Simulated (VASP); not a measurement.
# ScCu (Pm-3m) in VASP: further runs

Runs on ScCu. Level: r2SCAN. Tasks: single point.

Everything below comes from runs of VASP 6.6.1. Logs are shortened: lines on timing, memory, paths and dates and some standing lists are left out, and cuts for length are marked.

### Step 1. The crystal as given

The structure is cubic, space group Pm-3m (No. 221). Conventional cell: a = 3.262 Å, b = 3.262 Å, c = 3.262 Å, α = 90.00°, β = 90.00°, γ = 90.00°. Sc (site symmetry m-3m) has 8 Cu at 2.82 Å as nearest neighbours. Cu (site symmetry m-3m) is surrounded by 8 Sc at 2.82 Å.

### Step 2. Single point, r2SCAN

The input, POSCAR:

```
ScCu
1.0
    3.2617006900      0.0000000000      0.0000000000
    0.0000000000      3.2617006900      0.0000000000
    0.0000000000      0.0000000000      3.2617006900
Sc Cu
1 1
Direct
    0.5000000000      0.5000000000      0.5000000000
    0.0000000000      0.0000000000      0.0000000000
```

The input, INCAR.step1:

```
SYSTEM = ScCu
ALGO = Normal ; EDIFF = 1E-4
ENCUT = 520 ; GGA = PE
ISMEAR = -1 ; LASPH = .True.
LCHARG = .False. ; LREAL = .False.
LWAVE = .True. ; NBANDS = 18
NELM = 80 ; PREC = Accurate
SIGMA = 0.1
```

The input, INCAR.step2:

```
SYSTEM = ScCu
ALGO = Normal ; EDIFF = 1E-6
ENCUT = 520 ; ISIF = 2
ISMEAR = -1 ; ISTART = 1
LASPH = .True. ; LCHARG = .False.
LMIXTAU = .True. ; LREAL = .False.
LWAVE = .False. ; METAGGA = R2SCAN
NBANDS = 18 ; NELM = 80
PREC = Accurate ; SIGMA = 0.1
```

The input, KPOINTS:

```
k-points
0
Gamma
  10 10 10
  0 0 0
```

Potentials or basis: VASP PAW PBE potentials, release 64 (Sc_sv, Cu).

On the command line:

```sh
cat potpaw_PBE.64/Sc_sv/POTCAR potpaw_PBE.64/Cu/POTCAR > POTCAR
cp INCAR.step1 INCAR
mpirun -np 1 vasp_std > vasp.out
cp INCAR.step2 INCAR
mpirun -np 1 vasp_std > vasp.out
```

OUTCAR:

```text
SYSTEM = ScCu
   EDIFF = 1E-6
   ENCUT = 520
   ISIF = 2
   ISMEAR = -1
   ISTART = 1
   LASPH = .True.
   LREAL = .False.
   METAGGA = R2SCAN
   NELM = 80
   PREC = Accurate

 ion  position               nearest neighbor table
   1  0.500  0.500  0.500-   2 2.82   2 2.82   2 2.82   2 2.82   2 2.82   2 2.82   2 2.82   2 2.82

   2  0.000  0.000  0.000-   1 2.82   1 2.82   1 2.82   1 2.82   1 2.82   1 2.82   1 2.82   1 2.82

  LATTYP: Found a simple cubic cell.
 ALAT       =     3.2617006900

  Lattice vectors:

 A1 = (   3.2617006900,   0.0000000000,   0.0000000000)
 A2 = (   0.0000000000,   3.2617006900,   0.0000000000)
 A3 = (   0.0000000000,   0.0000000000,   3.2617006900)

Analysis of symmetry for initial positions (statically):
=====================================================================
 Subroutine PRICEL returns:
 Original cell was already a primitive cell.

 Routine SETGRP: Setting up the symmetry group for a
 simple cubic supercell.

 Subroutine GETGRP returns: Found 48 space group operations
 (whereof 48 operations were pure point group operations)
 out of a pool of 48 trial point group operations.

The static configuration has the point symmetry O_h .

Analysis of symmetry for dynamics (positions and initial velocities):
=====================================================================
 Subroutine PRICEL returns:
 Original cell was already a primitive cell.

 Routine SETGRP: Setting up the symmetry group for a
 simple cubic supercell.

 Subroutine GETGRP returns: Found 48 space group operations
 (whereof 48 operations were pure point group operations)
 out of a pool of 48 trial point group operations.

The dynamic configuration has the point symmetry O_h .

 Subroutine INISYM returns: Found 48 space group operations
 (whereof 48 operations are pure point group operations),
 and found     1 'primitive' translations

----------------------------------------------------------------------------------------

                                     Primitive cell

  volume of cell :      34.7002

  direct lattice vectors                    reciprocal lattice vectors
     3.261700690  0.000000000  0.000000000     0.306588524  0.000000000  0.000000000
     0.000000000  3.261700690  0.000000000     0.000000000  0.306588524  0.000000000
     0.000000000  0.000000000  3.261700690     0.000000000  0.000000000  0.306588524

  length of vectors
     3.261700690  3.261700690  3.261700690     0.306588524  0.306588524  0.306588524

  position of ions in fractional coordinates (direct lattice)
     0.500000000  0.500000000  0.500000000
     0.000000000  0.000000000  0.000000000

  ion indices of the primitive-cell ions
   primitive index   ion index
                 1           1
                 2           2

----------------------------------------------------------------------------------------

 KPOINTS: k-points

Automatic generation of k-mesh.
 Grid dimensions read from file:
 generate k-points for:   10   10   10

 Generating k-lattice:

  Cartesian coordinates                     Fractional coordinates (reciprocal lattice)
     0.030658852  0.000000000  0.000000000     0.100000000  0.000000000  0.000000000
     0.000000000  0.030658852  0.000000000     0.000000000  0.100000000  0.000000000
     0.000000000  0.000000000  0.030658852     0.000000000  0.000000000  0.100000000

  Length of vectors
     0.030658852  0.030658852  0.030658852

  Shift w.r.t. Gamma in fractional coordinates (k-lattice)
     0.000000000  0.000000000  0.000000000

 Subroutine IBZKPT returns following result:
 ===========================================

 Found     56 irreducible k-points:

 Following reciprocal coordinates:
            Coordinates               Weight
  0.000000  0.000000  0.000000      1.000000
  0.100000  0.000000  0.000000      6.000000
  0.200000  0.000000  0.000000      6.000000
  0.300000  0.000000  0.000000      6.000000
  0.400000  0.000000  0.000000      6.000000
  0.500000  0.000000  0.000000      3.000000
[... 16 lines left out ...]
  0.200000  0.100000  0.100000     24.000000
  0.300000  0.100000  0.100000     24.000000
 [... further k-points ...]
   k-points           NKPTS =     56   k-points in BZ     NKDIM =     56   number of bands    NBANDS=     18
   number of dos      NEDOS =    301   number of ions     NIONS =      2
   total plane-waves  NPLWV =  13824
   dimension x,y,z NGX =    24 NGY =   24 NGZ =   24
   dimension x,y,z NGXF=    48 NGYF=   48 NGZF=   48
   ions per type =               1   1
   NGX,Y,Z   is equivalent  to a cutoff of  12.23, 12.23, 12.23 a.u.
   NGXF,Y,Z  is equivalent  to a cutoff of  24.47, 24.47, 24.47 a.u.
 SYSTEM =  ScCu
   PREC   = accura    normal or accurate (medium, high low for compatibility)
   ISTART =      1    job   : 0-new  1-cont  2-samecut
   ICHARG =      0    charge: 1-file 2-atom 10-const
   ISPIN  =      1    spin polarized calculation?
   LNONCOLLINEAR =      F non collinear calculations
   LSORBIT =      F    spin-orbit coupling
   LASPH  =      T    aspherical Exc in radial PAW
   ENCUT  =  520.0 eV  38.22 Ry    6.18 a.u.   6.06  6.06  6.06*2*pi/ulx,y,z
   NELM   =     80;   NELMIN=  2; NELMDL=  0     # of ELM steps
   EDIFF  = 0.1E-05   stopping-criterion for ELM
   LREAL  =      F    real-space projection
   EDIFFG = 0.1E-04   stopping-criterion for IOM
   NSW    =      0    number of steps for IOM
   IBRION =     -1    ionic relax: 0-MD 1-quasi-New 2-CG
   NFREE  =      0    steps in history (QN), initial steepest desc. (CG)
   ISIF   =      2    stress and relaxation
   ISYM   =      2    0-nonsym 1-usesym 2-fastsym
   POTIM  = 0.5000    time-step for ionic-motion
   TEBEG  =    0.0;   TEEND  =   0.0 temperature during run
   PSTRESS=    0.0 pullay stress
   NELECT =      22.0000    total number of electrons
   NUPDOWN=      -1.0000    fix difference up-down
   EMIN   =  10.00;   EMAX   =-10.00  energy-range for DOS
   EFERMI =   0.00;   METHOD = LEGACY
   ISMEAR =    -1;   SIGMA  =   0.10  broadening in eV -4-tet -1-fermi 0-gaus
   EFERMI_NEDOS =   21; number of points for ismear=-14 and -15
   IALGO  =     38    algorithm
   IMIX   =      4    mixing-type and parameters
     AMIX     =   0.40;   BMIX     =  1.00
     AMIX_MAG =   1.60;   BMIX_MAG =  1.00
  volume/ion in A,a.u.               =      17.35       117.08
  Fermi-wavevector in a.u.,A,eV,Ry     =   1.406387  2.657687 26.911309  1.977925
  Thomas-Fermi vector in A             =   2.528753
   LORBIT       =      0    0 simple, 1 ext, 2 COOP (PROOUT), +10 PAW based schemes
   METAGGA = R2SCAN    functional components
   LHFCALC =     F    Hartree Fock is set to
   AEXX    =    0.0000 exact exchange contribution
   IVDW    =     0    specifies the selected vdW correction
   LEPSILON=     F    determine dielectric tensor
   LRPA    =     F    only Hartree local field effects (RPA)
 non-spin polarized calculation
  energy-cutoff  :      520.00
  volume of cell :       34.70
 maximum number of plane-waves:       968
   NGX = 13   NGY = 13   NGZ = 13

 number of electron      21.9999966 magnetization

 Free energy of the ion-electron system (eV)
  ---------------------------------------------------
  ext. energy  EPLUGINS =         0.00000000
  ---------------------------------------------------
  free energy    TOTEN  =       -22.75655199 eV

  energy without entropy =      -22.70780589  energy(sigma->0) =      -22.73217894

 E-fermi :   5.4284     XC(G=0): -11.9578

 val. band max:        5.4220847671   @ k =   0.4000   0.4000   0.1000
 cond. band min:       5.4481324284   @ k =   0.3000   0.3000   0.1000
 fundamental gap:      0.0260476613
 Fermi energy:         5.4284435926

 k-point     1 :       0.0000    0.0000    0.0000
  band No.  band energies     occupation
      1     -46.4184      2.00000
      2     -23.9628      2.00000
      3     -23.9628      2.00000
      4     -23.9628      2.00000
      5      -2.0300      2.00000
      6       1.4670      2.00000
[... 10 lines left out ...]
     17      12.5019      0.00000
     18      12.5019      0.00000

 k-point     2 :       0.1000    0.0000    0.0000
  band No.  band energies     occupation
      1     -46.4163      2.00000
      2     -23.9853      2.00000
      3     -23.9609      2.00000
      4     -23.9609      2.00000
      5      -1.8605      2.00000
      6       1.5030      2.00000
[... 10 lines left out ...]
     17      12.9394      0.00000
     18      12.9394      0.00000

 k-point     3 :       0.2000    0.0000    0.0000
  band No.  band energies     occupation
      1     -46.4110      2.00000
      2     -24.0439      2.00000
      3     -23.9559      2.00000
      4     -23.9559      2.00000
      5      -1.3664      2.00000
      6       1.6000      2.00000
[... 10 lines left out ...]
     17      13.9927      0.00000
     18      13.9927      0.00000

 k-point     4 :       0.3000    0.0000    0.0000
  band No.  band energies     occupation
      1     -46.4044      2.00000
      2     -24.1155      2.00000
      3     -23.9498      2.00000
      4     -23.9498      2.00000
      5      -0.5961      2.00000
      6       1.7257      2.00000
[... 375 lines left out ...]
      4     -23.9797      2.00000
      5      -1.5305      2.00000
      6       1.5821      2.00000
[... 10 lines left out ...]
     17      12.4250      0.00000
     18      12.7008      0.00000

 k-point    23 :       0.2000    0.1000    0.1000
  band No.  band energies     occupation
      1     -46.4070      2.00000
      2     -24.0392      2.00000
      3     -23.9769      2.00000
      4     -23.9746      2.00000
      5      -1.0554      2.00000
      6       1.6640      2.00000
[... 10 lines left out ...]
     17      13.3644      0.00000
     18      13.3733      0.00000

 k-point    24 :       0.3000    0.1000    0.1000
  band No.  band energies     occupation
      1     -46.4005      2.00000
      2     -24.1098      2.00000
      3     -23.9701      2.00000
      4     -23.9682      2.00000
      5      -0.3226      2.00000
      6       1.7703      2.00000
[... 10 lines left out ...]
     17      14.3427      0.00000
     18      14.4567      0.00000

 [... further k-points ...]
[... 5 lines left out ...]
  --------------------------------------------------------------------------------------
  -------------------------------------------------------------------------------------
  Total       -0.3317308     -0.3317308     -0.3317308     -0.0000000     -0.0000000     -0.0000000
  in kB      -15.3166616    -15.3166616    -15.3166616     -0.0000000     -0.0000000     -0.0000000
  external PRESSURE =     -15.3166616 kB  Pullay stress =       0.0000000 kB

 VOLUME and BASIS-vectors are now :
 -----------------------------------------------------------------------------
  energy-cutoff  :      520.00
  volume of cell :       34.70
      direct lattice vectors                 reciprocal lattice vectors
     3.261700690  0.000000000  0.000000000     0.306588524  0.000000000  0.000000000
     0.000000000  3.261700690  0.000000000     0.000000000  0.306588524  0.000000000
     0.000000000  0.000000000  3.261700690     0.000000000  0.000000000  0.306588524

 POSITION                                       TOTAL-FORCE (eV/Angst)
 -----------------------------------------------------------------------------------
      1.63085      1.63085      1.63085         0.000000      0.000000      0.000000
      0.00000      0.00000      0.00000         0.000000      0.000000      0.000000
 -----------------------------------------------------------------------------------
    total drift:                                0.000000      0.000000     -0.000000

  FREE ENERGIE OF THE ION-ELECTRON SYSTEM (eV)
  ---------------------------------------------------
  free  energy   TOTEN  =       -22.7565519927 eV

  energy  without entropy=      -22.7078058947  energy(sigma->0) =      -22.73217894
```

Wall time 28 s (1 thread of Intel Xeon 6975P-C (Granite Rapids), shared host); peak memory 0.17 GiB.

Results:

* Free energy: -22.7566 eV
* Pressure: -1.5 GPa
* Band gap on the k mesh: none (metal or under the smearing width)

Levels at points of the mesh, in eV from the Fermi level:
```
           k point  band 8  band 9  band 10  band 11  band 12  band 13  band 14  band 15
(0.00, 0.00, 0.00)   -3.08   -3.08    -3.08     0.70     0.70     3.39     3.39     3.39
(0.50, 0.00, 0.00)   -3.20   -3.20    -2.98    -2.19     0.52     1.56     1.56     3.31
(0.50, 0.50, 0.00)   -3.41   -2.75    -1.84     0.03     0.03     1.08     2.70     2.70
(0.50, 0.50, 0.50)   -2.73   -2.73    -1.50    -1.50    -1.50     3.38     4.17     4.17
```

Caveat: the PAW data sets were made with another functional, which shifts forces and pressure a little.

### Step 3. Single point, r2SCAN

This run uses another cell than the first one, of 17.69 Å³/atom, 1.020 times its volume.

The input, POSCAR:

```
ScCu
1.0
    3.2828811600      0.0000000000      0.0000000000
    0.0000000000      3.2828811600      0.0000000000
    0.0000000000      0.0000000000      3.2828811600
Sc Cu
1 1
Direct
    0.5000000000      0.5000000000      0.5000000000
    0.0000000000      0.0000000000      0.0000000000
```

The input, INCAR.step1:

```
SYSTEM = ScCu
PREC     = Accurate       ! precision mode
ENCUT    = 520            ! plane-wave cutoff, eV
ISMEAR   = -1             ! smearing method
SIGMA    = 0.1            ! smearing width, eV
LREAL    = .False.        ! projectors in reciprocal space
LASPH    = .True.         ! aspherical terms in the spheres
NELM     = 60             ! most SCF steps
NBANDS   = 18             ! bands
GGA      = PE             ! functional
ALGO     = Normal         ! electronic algorithm
EDIFF    = 1E-4           ! SCF threshold, eV
LWAVE    = .True.         ! write WAVECAR
LCHARG   = .False.        ! write CHGCAR
```

The input, INCAR.step2:

```
SYSTEM = ScCu
PREC     = Accurate       ! precision mode
ENCUT    = 520            ! plane-wave cutoff, eV
EDIFF    = 1E-6           ! SCF threshold, eV
ISMEAR   = -1             ! smearing method
SIGMA    = 0.1            ! smearing width, eV
LREAL    = .False.        ! projectors in reciprocal space
LASPH    = .True.         ! aspherical terms in the spheres
NELM     = 60             ! most SCF steps
ALGO     = Normal         ! electronic algorithm
ISIF     = 2              ! what is computed and relaxed
LWAVE    = .False.        ! write WAVECAR
LCHARG   = .False.        ! write CHGCAR
METAGGA  = R2SCAN         ! meta-GGA
LMIXTAU  = .True.       
NBANDS   = 18             ! bands
ISTART   = 1
```

The input, KPOINTS:

```
Automatic mesh
0
Gamma
  10 10 10
  0 0 0
```

Potentials or basis: VASP PAW PBE potentials, release 64 (Sc_sv, Cu).

On the command line:

```sh
cat potpaw_PBE.64/Sc_sv/POTCAR potpaw_PBE.64/Cu/POTCAR > POTCAR
cp INCAR.step1 INCAR
mpirun -np 1 vasp_std > vasp.out
cp INCAR.step2 INCAR
mpirun -np 1 vasp_std > vasp.out
```

Run time: 29 s. Hardware: 1 thread of Intel Xeon 6975P-C (Granite Rapids), shared host; peak memory 0.17 GiB.

Results (log left out):

| Quantity | Value |
| --- | --- |
| Free energy | -22.7468 eV |
| Pressure | -3.2 GPa |
| Band gap on the k mesh | none (metal or under the smearing width) |

Levels at points of the mesh, in eV from the Fermi level:
| k point | band 8 | band 9 | band 10 | band 11 | band 12 | band 13 | band 14 | band 15 |
| --- | --- | --- | --- | --- | --- | --- | --- | --- |
| (0.00, 0.00, 0.00) | -3.03 | -3.03 | -3.03 | 0.69 | 0.69 | 3.32 | 3.32 | 3.32 |
| (0.50, 0.00, 0.00) | -3.15 | -3.15 | -2.94 | -2.17 | 0.53 | 1.54 | 1.54 | 3.24 |
| (0.50, 0.50, 0.00) | -3.35 | -2.71 | -1.82 | 0.02 | 0.02 | 1.06 | 2.65 | 2.65 |
| (0.50, 0.50, 0.50) | -2.69 | -2.69 | -1.45 | -1.45 | -1.45 | 3.29 | 4.08 | 4.08 |

Caveat: the PAW data sets were made with another functional, which shifts forces and pressure a little.

(Part 1 of 2 ends here.)
